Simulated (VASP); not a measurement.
# Mo2N (R-3m) in VASP: single point with PBEsol

Aim: the single point of Mo2N with PBEsol.

Program: VASP 6.6.1. These are calculated values, not measurements. Logs are shortened: lines on timing, memory, paths and dates and some standing lists are left out, and cuts for length are marked.

**1. The cell of the first run**

The structure is trigonal, space group R-3m (No. 166). The conventional cell has a = 2.874 Å, b = 2.874 Å, c = 14.775 Å, α = 90.00°, β = 90.00°, γ = 120.00°. Mo (site symmetry 3m) has 3 N at 2.13 Å as nearest neighbours. N (site symmetry -3m) has 6 Mo at 2.13 Å as nearest neighbours.

The cell comes from a database or a generator and needn't be the stable form of this composition.

**2. Single point, PBEsol (the same crystal in its conventional cell)**

INCAR

```
SYSTEM = Mo2N
PREC     = Accurate       ! precision mode
ENCUT    = 520            ! plane-wave cutoff, eV
EDIFF    = 1E-6           ! SCF threshold, eV
ISMEAR   = 0              ! smearing method
SIGMA    = 0.1            ! smearing width, eV
LREAL    = .FALSE.        ! projectors in reciprocal space
LASPH    = .TRUE.         ! aspherical terms in the spheres
NELM     = 100            ! most SCF steps
ALGO     = Fast           ! electronic algorithm
ISIF     = 2              ! what is computed and relaxed
LWAVE    = .FALSE.        ! write WAVECAR
LCHARG   = .TRUE.         ! write CHGCAR
GGA      = PS             ! functional
LELF     = .TRUE.         ! ELF
LVHAR    = .TRUE.       
NBANDS   = 60             ! bands
```

KPOINTS

```
regular mesh
0
G
  15 15 4
  0 0 0
```

POSCAR

```
Mo2N
1.0
    2.8741082790      0.0000000000      0.0000000000
   -1.4370541395      2.4890507828      0.0000000000
    0.0000000000      0.0000000000     14.7753819725
Mo N
6 3
Direct
    0.3333333333      0.6666666667      0.9099224389
    0.0000000000      0.0000000000      0.7567442278
    0.0000000000      0.0000000000      0.2432557722
    0.6666666667      0.3333333333      0.0900775611
    0.6666666667      0.3333333333      0.5765891055
    0.3333333333      0.6666666667      0.4234108945
    0.0000000000      0.0000000000      0.0000000000
    0.6666666667      0.3333333333      0.3333333333
    0.3333333333      0.6666666667      0.6666666667
```

Potentials or basis: VASP PAW PBE potentials, release 64 (Mo_sv, N).

Started as:

```
$ cat potpaw_PBE.64/Mo_sv/POTCAR potpaw_PBE.64/N/POTCAR > POTCAR
$ mpirun -np 1 vasp_std > vasp.out
```

OUTCAR:

```text
SYSTEM = Mo2N
   PREC = Accurate
   ENCUT = 520
   EDIFF = 1E-6
   ISMEAR = 0
   LREAL = .FALSE.
   LASPH = .TRUE.
   NELM = 100
   ISIF = 2
   GGA = PS

 ion  position               nearest neighbor table
   1  0.333  0.667  0.910-   7 2.13   7 2.13   7 2.13   2 2.81   2 2.81   2 2.81   4 3.14   4 3.14
                             4 3.14
   2  0.000  0.000  0.757-   9 2.13   9 2.13   9 2.13   1 2.81   1 2.81   1 2.81   5 3.14   5 3.14
                             5 3.14
   3  0.000  0.000  0.243-   8 2.13   8 2.13   8 2.13   4 2.81   4 2.81   4 2.81   6 3.14   6 3.14
                             6 3.14
   4  0.667  0.333  0.090-   7 2.13   7 2.13   7 2.13   3 2.81   3 2.81   3 2.81   1 3.14   1 3.14
                             1 3.14
   5  0.667  0.333  0.577-   9 2.13   9 2.13   9 2.13   6 2.81   6 2.81   6 2.81   2 3.14   2 3.14
                             2 3.14
   6  0.333  0.667  0.423-   8 2.13   8 2.13   8 2.13   5 2.81   5 2.81   5 2.81   3 3.14   3 3.14
                             3 3.14
   7  0.000  0.000  0.000-   1 2.13   4 2.13   1 2.13   4 2.13   4 2.13   1 2.13
   8  0.667  0.333  0.333-   3 2.13   3 2.13   3 2.13   6 2.13   6 2.13   6 2.13
   9  0.333  0.667  0.667-   2 2.13   2 2.13   2 2.13   5 2.13   5 2.13   5 2.13

  LATTYP: Found a hexagonal cell.
 ALAT       =     2.8741082790
 C/A-ratio  =     5.1408578029

  Lattice vectors:

 A1 = (   2.8741082790,   0.0000000000,   0.0000000000)
 A2 = (  -1.4370541395,   2.4890507828,   0.0000000000)
 A3 = (   0.0000000000,   0.0000000000,  14.7753819725)

Analysis of symmetry for initial positions (statically):
=====================================================================
 Subroutine PRICEL returns following result:

  LATTYP: Found a trigonal (rhomboedric) cell.
 ALAT       =     5.1971510100
 COS(alpha) =     0.8470865864

  Lattice vectors:

 A1 = (   1.4370541394,  -0.8296835942,  -4.9251273237)
 A2 = (  -1.4370541392,  -0.8296835944,  -4.9251273252)
 A3 = (  -0.0000000001,   1.6593671886,  -4.9251273237)

   3 primitive cells build up your supercell.

 Routine SETGRP: Setting up the symmetry group for a
 hexagonal supercell.

 Subroutine GETGRP returns: Found 12 space group operations
 (whereof 12 operations were pure point group operations)
 out of a pool of 24 trial point group operations.

The static configuration has the point symmetry D_3d.

Analysis of symmetry for dynamics (positions and initial velocities):
=====================================================================
 Subroutine PRICEL returns following result:

  LATTYP: Found a trigonal (rhomboedric) cell.
 ALAT       =     5.1971510100
 COS(alpha) =     0.8470865864

  Lattice vectors:

 A1 = (   1.4370541394,  -0.8296835942,  -4.9251273237)
 A2 = (  -1.4370541392,  -0.8296835944,  -4.9251273252)
 A3 = (  -0.0000000001,   1.6593671886,  -4.9251273237)

   3 primitive cells build up your supercell.

 Routine SETGRP: Setting up the symmetry group for a
 hexagonal supercell.

 Subroutine GETGRP returns: Found 12 space group operations
 (whereof 12 operations were pure point group operations)
 out of a pool of 24 trial point group operations.

The dynamic configuration has the point symmetry D_3d.

 Subroutine INISYM returns: Found 12 space group operations
 (whereof 12 operations are pure point group operations),
 and found     3 'primitive' translations

----------------------------------------------------------------------------------------

                                     Primitive cell

  volume of cell :      35.2334

  direct lattice vectors                    reciprocal lattice vectors
     1.437054139 -0.829683594 -4.925127324     0.347934004 -0.200879791 -0.067680145
    -1.437054139 -0.829683594 -4.925127325    -0.347934003 -0.200879791 -0.067680145
    -0.000000000  1.659367189 -4.925127324     0.000000000  0.401759581 -0.067680145

  length of vectors
     5.197151010  5.197151011  5.197151010     0.407420376  0.407420376  0.407420376

  position of ions in fractional coordinates (direct lattice)
     0.756744228  0.756744228  0.756744228
     0.243255772  0.243255772  0.243255772
     1.000000000  0.000000000  0.000000000

  ion indices of the primitive-cell ions
   primitive index   ion index
                 1           1
                 2           6
                 3           9

----------------------------------------------------------------------------------------

 KPOINTS: regular mesh

Automatic generation of k-mesh.
 Grid dimensions read from file:
 generate k-points for:   15   15    4

 Generating k-lattice:

  Cartesian coordinates                     Fractional coordinates (reciprocal lattice)
     0.023195600  0.013391986  0.000000000     0.066666667  0.000000000  0.000000000
     0.000000000  0.026783972  0.000000000     0.000000000  0.066666667  0.000000000
     0.000000000  0.000000000  0.016920036     0.000000000  0.000000000  0.250000000

  Length of vectors
     0.026783972  0.026783972  0.016920036

  Shift w.r.t. Gamma in fractional coordinates (k-lattice)
     0.000000000  0.000000000  0.000000000

 Subroutine IBZKPT returns following result:
 ===========================================

 Found    100 irreducible k-points:

 Following reciprocal coordinates:
            Coordinates               Weight
  0.000000  0.000000  0.000000      1.000000
  0.066667  0.000000  0.000000      6.000000
  0.133333  0.000000  0.000000      6.000000
  0.200000  0.000000  0.000000      6.000000
  0.266667  0.000000  0.000000      6.000000
  0.333333  0.000000  0.000000      6.000000
[... 16 lines left out ...]
  0.333333  0.200000  0.000000     12.000000
  0.400000  0.200000  0.000000      6.000000
 [... further k-points ...]
   k-points           NKPTS =    100   k-points in BZ     NKDIM =    100   number of bands    NBANDS=     60
   number of dos      NEDOS =    301   number of ions     NIONS =      9
   total plane-waves  NPLWV =  64512
   dimension x,y,z NGX =    24 NGY =   24 NGZ =  112
   dimension x,y,z NGXF=    48 NGYF=   48 NGZF=  224
   ions per type =               6   3
   NGX,Y,Z   is equivalent  to a cutoff of  13.88, 13.88, 12.60 a.u.
   NGXF,Y,Z  is equivalent  to a cutoff of  27.76, 27.76, 25.20 a.u.
 SYSTEM =  Mo2N
   PREC   = accura    normal or accurate (medium, high low for compatibility)
   ISTART =      0    job   : 0-new  1-cont  2-samecut
   ICHARG =      2    charge: 1-file 2-atom 10-const
   ISPIN  =      1    spin polarized calculation?
   LNONCOLLINEAR =      F non collinear calculations
   LSORBIT =      F    spin-orbit coupling
   LASPH  =      T    aspherical Exc in radial PAW
   ENCUT  =  520.0 eV  38.22 Ry    6.18 a.u.   5.34  5.34 27.47*2*pi/ulx,y,z
   NELM   =    100;   NELMIN=  2; NELMDL= -5     # of ELM steps
   EDIFF  = 0.1E-05   stopping-criterion for ELM
   LREAL  =      F    real-space projection
   EDIFFG = 0.1E-04   stopping-criterion for IOM
   NSW    =      0    number of steps for IOM
   IBRION =     -1    ionic relax: 0-MD 1-quasi-New 2-CG
   NFREE  =      0    steps in history (QN), initial steepest desc. (CG)
   ISIF   =      2    stress and relaxation
   ISYM   =      2    0-nonsym 1-usesym 2-fastsym
   POTIM  = 0.5000    time-step for ionic-motion
   TEBEG  =    0.0;   TEEND  =   0.0 temperature during run
   PSTRESS=    0.0 pullay stress
   NELECT =      99.0000    total number of electrons
   NUPDOWN=      -1.0000    fix difference up-down
   EMIN   =  10.00;   EMAX   =-10.00  energy-range for DOS
   EFERMI =   0.00;   METHOD = LEGACY
   ISMEAR =     0;   SIGMA  =   0.10  broadening in eV -4-tet -1-fermi 0-gaus
   EFERMI_NEDOS =   21; number of points for ismear=-14 and -15
   IALGO  =     68    algorithm
   IMIX   =      4    mixing-type and parameters
     AMIX     =   0.40;   BMIX     =  1.00
     AMIX_MAG =   1.60;   BMIX_MAG =  1.00
  volume/ion in A,a.u.               =      11.74        79.26
  Fermi-wavevector in a.u.,A,eV,Ry     =   1.601750  3.026868 34.907143  2.565603
  Thomas-Fermi vector in A             =   2.698679
   LORBIT       =      0    0 simple, 1 ext, 2 COOP (PROOUT), +10 PAW based schemes
   GGA     = PS    functional components
   LHFCALC =     F    Hartree Fock is set to
   AEXX    =    0.0000 exact exchange contribution
   IVDW    =     0    specifies the selected vdW correction
   LEPSILON=     F    determine dielectric tensor
   LRPA    =     F    only Hartree local field effects (RPA)
 non-spin polarized calculation
 RMM-DIIS sequential band-by-band and
 Gauss-broadening in eV      SIGMA  =   0.10
  energy-cutoff  :      520.00
  volume of cell :      105.70
 maximum number of plane-waves:      2886
 NGX is ok and might be reduce to    24
   NGX = 11   NGY = 11   NGZ = 55

 number of electron      98.9999991 magnetization

 Free energy of the ion-electron system (eV)
  ---------------------------------------------------
  ext. energy  EPLUGINS =         0.00000000
  ---------------------------------------------------
  free energy    TOTEN  =       -99.83963650 eV

  energy without entropy =      -99.81339862  energy(sigma->0) =      -99.82651756

 E-fermi :  12.9512     XC(G=0): -13.8447

 val. band max:       12.9499302808   @ k =   0.0000   0.4000   0.2500
 cond. band min:      12.9633216587   @ k =   0.4000   0.0667   0.5000
 fundamental gap:      0.0133913779
 Fermi energy:        12.9512277187

 k-point     1 :       0.0000    0.0000    0.0000
  band No.  band energies     occupation
      1     -48.4191      2.00000
      2     -48.3923      2.00000
      3     -48.3923      2.00000
      4     -48.2857      2.00000
      5     -48.2857      2.00000
      6     -48.2582      2.00000
[... 52 lines left out ...]
     59      14.0002      0.00000
     60      14.2318      0.00000

 k-point     2 :       0.0667    0.0000    0.0000
  band No.  band energies     occupation
      1     -48.4120      2.00000
      2     -48.3857      2.00000
      3     -48.3856      2.00000
      4     -48.2812      2.00000
      5     -48.2811      2.00000
      6     -48.2542      2.00000
[... 52 lines left out ...]
     59      14.1722      0.00000
     60      14.2244      0.00000

 k-point     3 :       0.1333    0.0000    0.0000
  band No.  band energies     occupation
      1     -48.3915      2.00000
      2     -48.3670      2.00000
      3     -48.3665      2.00000
      4     -48.2684      2.00000
      5     -48.2679      2.00000
      6     -48.2428      2.00000
[... 1312 lines left out ...]
     59      16.1205      0.00000
     60      16.3051      0.00000

 k-point    24 :       0.4000    0.2000    0.0000
  band No.  band energies     occupation
      1     -48.2133      2.00000
      2     -48.2080      2.00000
      3     -48.2080      2.00000
      4     -48.1862      2.00000
      5     -48.1862      2.00000
      6     -48.1808      2.00000
[... 52 lines left out ...]
     59      16.0234      0.00000
     60      16.0663      0.00000

 [... further k-points ...]

------------------------ aborting loop because EDIFF is reached ----------------------------------------

  FORCE on cell =-STRESS in cart. coord.  units (eV):
  Direction    XX          YY          ZZ          XY          YZ          ZX
  --------------------------------------------------------------------------------------
  -------------------------------------------------------------------------------------
  Total        0.3629222      0.3629222      0.5131319      0.0000000      0.0000000     -0.0000000
  in kB        5.5010869      5.5010869      7.7779298      0.0000000      0.0000000     -0.0000000
  external PRESSURE =       6.2600346 kB  Pullay stress =       0.0000000 kB

 VOLUME and BASIS-vectors are now :
 -----------------------------------------------------------------------------
  energy-cutoff  :      520.00
  volume of cell :      105.70
      direct lattice vectors                 reciprocal lattice vectors
     2.874108279  0.000000000  0.000000000     0.347934003  0.200879791  0.000000000
    -1.437054140  2.489050783  0.000000000     0.000000000  0.401759581  0.000000000
     0.000000000  0.000000000 14.775381972     0.000000000  0.000000000  0.067680145

 POSITION                                       TOTAL-FORCE (eV/Angst)
 -----------------------------------------------------------------------------------
     -0.00000      1.65937     13.44445         0.000000      0.000000     -0.015847
      0.00000      0.00000     11.18119        -0.000000     -0.000000      0.015847
      0.00000      0.00000      3.59420         0.000000      0.000000     -0.015847
      1.43705      0.82968      1.33093        -0.000000     -0.000000      0.015847
      1.43705      0.82968      8.51932         0.000000      0.000000     -0.015847
     -0.00000      1.65937      6.25606        -0.000000     -0.000000      0.015847
      0.00000      0.00000      0.00000        -0.000000     -0.000000      0.000000
      1.43705      0.82968      4.92513        -0.000000     -0.000000      0.000000
     -0.00000      1.65937      9.85025        -0.000000     -0.000000      0.000000
 -----------------------------------------------------------------------------------
    total drift:                               -0.000000      0.000000      0.000000

  FREE ENERGIE OF THE ION-ELECTRON SYSTEM (eV)
  ---------------------------------------------------
  free  energy   TOTEN  =       -99.8396364965 eV

  energy  without entropy=      -99.8133986209  energy(sigma->0) =      -99.82651756
```

Wall time 7.6 min (1 thread of Intel Xeon 6975P-C (Granite Rapids), shared host); peak memory 0.56 GiB.

What came out:

```
Free energy            : -99.8396 eV
Pressure               : 0.6 GPa
Largest force          : 0.016 eV/Å
Band gap on the k mesh : none (metal or under the smearing width)
```

Forces on the atoms (eV/Å):
```
Mo   0.000  0.000 -0.016
Mo   0.000  0.000  0.016
Mo   0.000  0.000 -0.016
Mo   0.000  0.000  0.016
Mo   0.000  0.000 -0.016
Mo   0.000  0.000  0.016
N    0.000  0.000  0.000
N    0.000  0.000  0.000
N    0.000  0.000  0.000
```

Levels at points of the mesh, in eV from the Fermi level:
| k point | band 47 | band 48 | band 49 | band 50 | band 51 | band 52 |
| --- | --- | --- | --- | --- | --- | --- |
| (0.00, 0.00, 0.00) | -1.44 | -1.44 | -0.41 | -0.41 | -0.41 | -0.41 |
| (0.00, 0.00, 0.50) | -1.49 | -1.49 | -0.39 | -0.39 | -0.06 | -0.06 |

Caveat: the PAW data sets were made with another functional, which shifts forces and pressure a little.
